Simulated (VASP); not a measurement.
# KTiO2F (P4/mmm) in VASP: single point with r2SCAN

Aim: the single point of KTiO2F with r2SCAN.

Program: VASP 6.6.1. These are calculated values, not measurements. Logs are shortened: lines on timing, memory, paths and dates and some standing lists are left out, and cuts for length are marked.

### 1 Starting point

It takes space group P4/mmm (No. 123, tetragonal). Conventional cell: a = 3.876 Å, b = 3.876 Å, c = 4.185 Å, α = 90.00°, β = 90.00°, γ = 90.00°. K (site symmetry 4/mmm) is surrounded by 4 F at 2.74 Å and 8 O at 2.85 Å. Around Ti (site symmetry 4/mmm) lie 4 O at 1.94 Å and 2 F at 2.09 Å. O (site symmetry mmm) has 2 Ti at 1.94 Å as nearest neighbours. F (site symmetry 4/mmm) has 2 Ti at 2.09 Å as nearest neighbours.

The cell comes from a database or a generator and needn't be the stable form of this composition.

### 2 Single point, r2SCAN

Contents of POSCAR:

```
KTiO2F
1.0
    3.8755100000      0.0000000000      0.0000000000
    0.0000000000      3.8755100000      0.0000000000
    0.0000000000      0.0000000000      4.1848000000
K Ti O F
1 1 2 1
Direct
    0.0000000000      0.0000000000      0.0000000000
    0.5000000000      0.5000000000      0.5000000000
    0.5000000000      0.0000000000      0.5000000000
    0.0000000000      0.5000000000      0.5000000000
    0.5000000000      0.5000000000      0.0000000000
```

Contents of INCAR.step1:

```
PREC = Accurate ; ENCUT = 520
ISMEAR = 0 ; SIGMA = 0.01
LREAL = F ; LASPH = T
NELM = 60 ; NBANDS = 28
GGA = PE ; ALGO = Normal
EDIFF = 1E-4 ; LWAVE = T
LCHARG = F
```

Contents of INCAR.step2:

```
PREC = Accurate ; ENCUT = 520
EDIFF = 1E-6 ; ISMEAR = 0
SIGMA = 0.01 ; LREAL = F
LASPH = T ; NELM = 60
ALGO = Normal ; ISIF = 2
LWAVE = F ; LCHARG = F
METAGGA = R2SCAN ; LMIXTAU = T
NBANDS = 28 ; ISTART = 1
```

Contents of KPOINTS:

```
regular mesh
0
Gamma
  6 6 6
```

Potentials or basis: VASP PAW PBE potentials, release 64 (K_sv, Ti_sv, O, F).

The run is started by

```bash
cat potpaw_PBE.64/K_sv/POTCAR potpaw_PBE.64/Ti_sv/POTCAR potpaw_PBE.64/O/POTCAR potpaw_PBE.64/F/POTCAR > POTCAR
cp INCAR.step1 INCAR
mpirun -np 1 vasp_std > vasp.out
cp INCAR.step2 INCAR
mpirun -np 1 vasp_std > vasp.out
```

OUTCAR:

```text
PREC = Accurate
   ENCUT = 520
   EDIFF = 1E-6
   ISMEAR = 0
   LREAL = F
   LASPH = T
   NELM = 60
   ISIF = 2
   METAGGA = R2SCAN
   ISTART = 1

 ion  position               nearest neighbor table
   1  0.000  0.000  0.000-   5 2.74   5 2.74   5 2.74   5 2.74   4 2.85   4 2.85   4 2.85   4 2.85
                             3 2.85   3 2.85   3 2.85   3 2.85
   2  0.500  0.500  0.500-   3 1.94   4 1.94   3 1.94   4 1.94   5 2.09   5 2.09
   3  0.500  0.000  0.500-   2 1.94   2 1.94   1 2.85   1 2.85   1 2.85   1 2.85
   4  0.000  0.500  0.500-   2 1.94   2 1.94   1 2.85   1 2.85   1 2.85   1 2.85
   5  0.500  0.500  0.000-   2 2.09   2 2.09   1 2.74   1 2.74   1 2.74   1 2.74

  LATTYP: Found a simple tetragonal cell.
 ALAT       =     3.8755100000
 C/A-ratio  =     1.0798062707

  Lattice vectors:

 A1 = (   3.8755100000,   0.0000000000,   0.0000000000)
 A2 = (   0.0000000000,   3.8755100000,   0.0000000000)
 A3 = (   0.0000000000,   0.0000000000,   4.1848000000)

Analysis of symmetry for initial positions (statically):
=====================================================================
 Subroutine PRICEL returns:
 Original cell was already a primitive cell.

 Routine SETGRP: Setting up the symmetry group for a
 simple tetragonal supercell.

 Subroutine GETGRP returns: Found 16 space group operations
 (whereof 16 operations were pure point group operations)
 out of a pool of 16 trial point group operations.

The static configuration has the point symmetry D_4h.

Analysis of symmetry for dynamics (positions and initial velocities):
=====================================================================
 Subroutine PRICEL returns:
 Original cell was already a primitive cell.

 Routine SETGRP: Setting up the symmetry group for a
 simple tetragonal supercell.

 Subroutine GETGRP returns: Found 16 space group operations
 (whereof 16 operations were pure point group operations)
 out of a pool of 16 trial point group operations.

The dynamic configuration has the point symmetry D_4h.

 Subroutine INISYM returns: Found 16 space group operations
 (whereof 16 operations are pure point group operations),
 and found     1 'primitive' translations

----------------------------------------------------------------------------------------

                                     Primitive cell

  volume of cell :      62.8539

  direct lattice vectors                    reciprocal lattice vectors
     3.875510000  0.000000000  0.000000000     0.258030556  0.000000000  0.000000000
     0.000000000  3.875510000  0.000000000     0.000000000  0.258030556  0.000000000
     0.000000000  0.000000000  4.184800000     0.000000000  0.000000000  0.238960046

  length of vectors
     3.875510000  3.875510000  4.184800000     0.258030556  0.258030556  0.238960046

  position of ions in fractional coordinates (direct lattice)
     0.000000000  0.000000000  0.000000000
     0.500000000  0.500000000  0.500000000
     0.500000000  0.000000000  0.500000000
     0.000000000  0.500000000  0.500000000
     0.500000000  0.500000000  0.000000000

  ion indices of the primitive-cell ions
   primitive index   ion index
                 1           1
                 2           2
                 3           3
                 4           4
                 5           5

----------------------------------------------------------------------------------------

 KPOINTS: regular mesh

Automatic generation of k-mesh.
 Grid dimensions read from file:
 generate k-points for:    6    6    6

 Generating k-lattice:

  Cartesian coordinates                     Fractional coordinates (reciprocal lattice)
     0.043005093  0.000000000  0.000000000     0.166666667  0.000000000  0.000000000
     0.000000000  0.043005093  0.000000000     0.000000000  0.166666667  0.000000000
     0.000000000  0.000000000  0.039826674     0.000000000  0.000000000  0.166666667

  Length of vectors
     0.043005093  0.043005093  0.039826674

  Shift w.r.t. Gamma in fractional coordinates (k-lattice)
     0.000000000  0.000000000  0.000000000

 Subroutine IBZKPT returns following result:
 ===========================================

 Found     40 irreducible k-points:

 Following reciprocal coordinates:
            Coordinates               Weight
  0.000000  0.000000  0.000000      1.000000
  0.166667  0.000000  0.000000      4.000000
  0.333333  0.000000  0.000000      4.000000
  0.500000  0.000000  0.000000      2.000000
  0.166667  0.166667  0.000000      4.000000
  0.333333  0.166667  0.000000      8.000000
[... 16 lines left out ...]
  0.333333  0.000000  0.333333      8.000000
  0.500000  0.000000  0.333333      4.000000
 [... further k-points ...]
   k-points           NKPTS =     40   k-points in BZ     NKDIM =     40   number of bands    NBANDS=     28
   number of dos      NEDOS =    301   number of ions     NIONS =      5
   total plane-waves  NPLWV =  28800
   dimension x,y,z NGX =    30 NGY =   30 NGZ =   32
   dimension x,y,z NGXF=    60 NGYF=   60 NGZF=   64
   ions per type =               1   1   2   1
   NGX,Y,Z   is equivalent  to a cutoff of  12.87, 12.87, 12.71 a.u.
   NGXF,Y,Z  is equivalent  to a cutoff of  25.74, 25.74, 25.42 a.u.
 SYSTEM =  unknown system
   PREC   = accura    normal or accurate (medium, high low for compatibility)
   ISTART =      1    job   : 0-new  1-cont  2-samecut
   ICHARG =      0    charge: 1-file 2-atom 10-const
   ISPIN  =      1    spin polarized calculation?
   LNONCOLLINEAR =      F non collinear calculations
   LSORBIT =      F    spin-orbit coupling
   LASPH  =      T    aspherical Exc in radial PAW
   ENCUT  =  520.0 eV  38.22 Ry    6.18 a.u.   7.21  7.21  7.78*2*pi/ulx,y,z
   NELM   =     60;   NELMIN=  2; NELMDL=  0     # of ELM steps
   EDIFF  = 0.1E-05   stopping-criterion for ELM
   LREAL  =      F    real-space projection
   EDIFFG = 0.1E-04   stopping-criterion for IOM
   NSW    =      0    number of steps for IOM
   IBRION =     -1    ionic relax: 0-MD 1-quasi-New 2-CG
   NFREE  =      0    steps in history (QN), initial steepest desc. (CG)
   ISIF   =      2    stress and relaxation
   ISYM   =      2    0-nonsym 1-usesym 2-fastsym
   POTIM  = 0.5000    time-step for ionic-motion
   TEBEG  =    0.0;   TEEND  =   0.0 temperature during run
   PSTRESS=    0.0 pullay stress
   NELECT =      40.0000    total number of electrons
   NUPDOWN=      -1.0000    fix difference up-down
   EMIN   =  10.00;   EMAX   =-10.00  energy-range for DOS
   EFERMI =   0.00;   METHOD = LEGACY
   ISMEAR =     0;   SIGMA  =   0.01  broadening in eV -4-tet -1-fermi 0-gaus
   EFERMI_NEDOS =   21; number of points for ismear=-14 and -15
   IALGO  =     38    algorithm
   IMIX   =      4    mixing-type and parameters
     AMIX     =   0.40;   BMIX     =  1.00
     AMIX_MAG =   1.60;   BMIX_MAG =  1.00
  volume/ion in A,a.u.               =      12.57        84.83
  Fermi-wavevector in a.u.,A,eV,Ry     =   1.408156  2.661028 26.979027  1.982903
  Thomas-Fermi vector in A             =   2.530342
   LORBIT       =      0    0 simple, 1 ext, 2 COOP (PROOUT), +10 PAW based schemes
   METAGGA = R2SCAN    functional components
   LHFCALC =     F    Hartree Fock is set to
   AEXX    =    0.0000 exact exchange contribution
   IVDW    =     0    specifies the selected vdW correction
   LEPSILON=     F    determine dielectric tensor
   LRPA    =     F    only Hartree local field effects (RPA)
 non-spin polarized calculation
 Gauss-broadening in eV      SIGMA  =   0.01
  energy-cutoff  :      520.00
  volume of cell :       62.85
 maximum number of plane-waves:      1706
 NGX is ok and might be reduce to    30
   NGX = 15   NGY = 15   NGZ = 15

 number of electron      40.0000011 magnetization

 Free energy of the ion-electron system (eV)
  ---------------------------------------------------
  ext. energy  EPLUGINS =         0.00000000
  ---------------------------------------------------
  free energy    TOTEN  =       -49.43054300 eV

  energy without entropy =      -49.43054300  energy(sigma->0) =      -49.43054300

 E-fermi :   2.8536     XC(G=0): -11.1272

 val. band max:        2.7788109717   @ k =   0.5000   0.5000   0.5000
 cond. band min:       4.0269485156   @ k =   0.0000   0.0000   0.0000
 fundamental gap:      1.2481375439
 Fermi energy:         2.8535571317

 k-point     1 :       0.0000    0.0000    0.0000
  band No.  band energies     occupation
      1     -57.1507      2.00000
      2     -32.5022      2.00000
      3     -32.2050      2.00000
      4     -32.2050      2.00000
      5     -26.7218      2.00000
      6     -22.5715      2.00000
[... 20 lines left out ...]
     27      10.2752      0.00000
     28      11.0631      0.00000

 k-point     2 :       0.1667    0.0000    0.0000
  band No.  band energies     occupation
      1     -57.1503      2.00000
      2     -32.5015      2.00000
      3     -32.2247      2.00000
      4     -32.2044      2.00000
      5     -26.7110      2.00000
      6     -22.5814      2.00000
[... 20 lines left out ...]
     27      10.6282      0.00000
     28      11.4356      0.00000

 k-point     3 :       0.3333    0.0000    0.0000
  band No.  band energies     occupation
      1     -57.1494      2.00000
      2     -32.5002      2.00000
      3     -32.2637      2.00000
      4     -32.2030      2.00000
      5     -26.6894      2.00000
      6     -22.6011      2.00000
[... 20 lines left out ...]
     27      11.7822      0.00000
     28      12.2298      0.00000

 k-point     4 :       0.5000    0.0000    0.0000
  band No.  band energies     occupation
      1     -57.1490      2.00000
      2     -32.4994      2.00000
      3     -32.2830      2.00000
      4     -32.2023      2.00000
      5     -26.6785      2.00000
      6     -22.6108      2.00000
[... 578 lines left out ...]
     27      11.4956      0.00000
     28      12.5251      0.00000

 k-point    23 :       0.3333    0.0000    0.3333
  band No.  band energies     occupation
      1     -57.1488      2.00000
      2     -32.5513      2.00000
      3     -32.2626      2.00000
      4     -32.2022      2.00000
      5     -26.6815      2.00000
      6     -22.4100      2.00000
[... 20 lines left out ...]
     27      12.2495      0.00000
     28      13.0425      0.00000

 k-point    24 :       0.5000    0.0000    0.3333
  band No.  band energies     occupation
      1     -57.1484      2.00000
      2     -32.5504      2.00000
      3     -32.2818      2.00000
      4     -32.2016      2.00000
      5     -26.6725      2.00000
      6     -22.4194      2.00000
[... 20 lines left out ...]
     27      12.6517      0.00000
     28      13.7687      0.00000

 [... further k-points ...]

------------------------ aborting loop because EDIFF is reached ----------------------------------------

  FORCE on cell =-STRESS in cart. coord.  units (eV):
  Direction    XX          YY          ZZ          XY          YZ          ZX
  --------------------------------------------------------------------------------------
  -------------------------------------------------------------------------------------
  Total       -1.5309737     -1.5309737     -1.2730123      0.0000000      0.0000000      0.0000000
  in kB      -39.0252660    -39.0252660    -32.4497038      0.0000000      0.0000000      0.0000000
  external PRESSURE =     -36.8334119 kB  Pullay stress =       0.0000000 kB

 VOLUME and BASIS-vectors are now :
 -----------------------------------------------------------------------------
  energy-cutoff  :      520.00
  volume of cell :       62.85
      direct lattice vectors                 reciprocal lattice vectors
     3.875510000  0.000000000  0.000000000     0.258030556  0.000000000  0.000000000
     0.000000000  3.875510000  0.000000000     0.000000000  0.258030556  0.000000000
     0.000000000  0.000000000  4.184800000     0.000000000  0.000000000  0.238960046

 POSITION                                       TOTAL-FORCE (eV/Angst)
 -----------------------------------------------------------------------------------
      0.00000      0.00000      0.00000         0.000000      0.000000      0.000000
      1.93775      1.93775      2.09240         0.000000      0.000000      0.000000
      1.93775      0.00000      2.09240         0.000000      0.000000      0.000000
      0.00000      1.93775      2.09240         0.000000      0.000000      0.000000
      1.93775      1.93775      0.00000         0.000000      0.000000      0.000000
 -----------------------------------------------------------------------------------
    total drift:                                0.000000      0.000000     -0.000000

  FREE ENERGIE OF THE ION-ELECTRON SYSTEM (eV)
  ---------------------------------------------------
  free  energy   TOTEN  =       -49.4305429979 eV

  energy  without entropy=      -49.4305429979  energy(sigma->0) =      -49.43054300
```

Run time: 4.4 min. Hardware: 1 thread of AMD EPYC 7R13 (Zen 3), shared host; peak memory 0.19 GiB.

Results:

```
Free energy            : -49.4305 eV
Pressure               : -3.7 GPa
Band gap on the k mesh : 1.25 eV, indirect (least direct gap 2.05 eV)
```

Caveat: the PAW data sets were made with another functional, which shifts forces and pressure a little. r2SCAN opens gaps a little over a GGA but as a rule still falls short of measured ones.
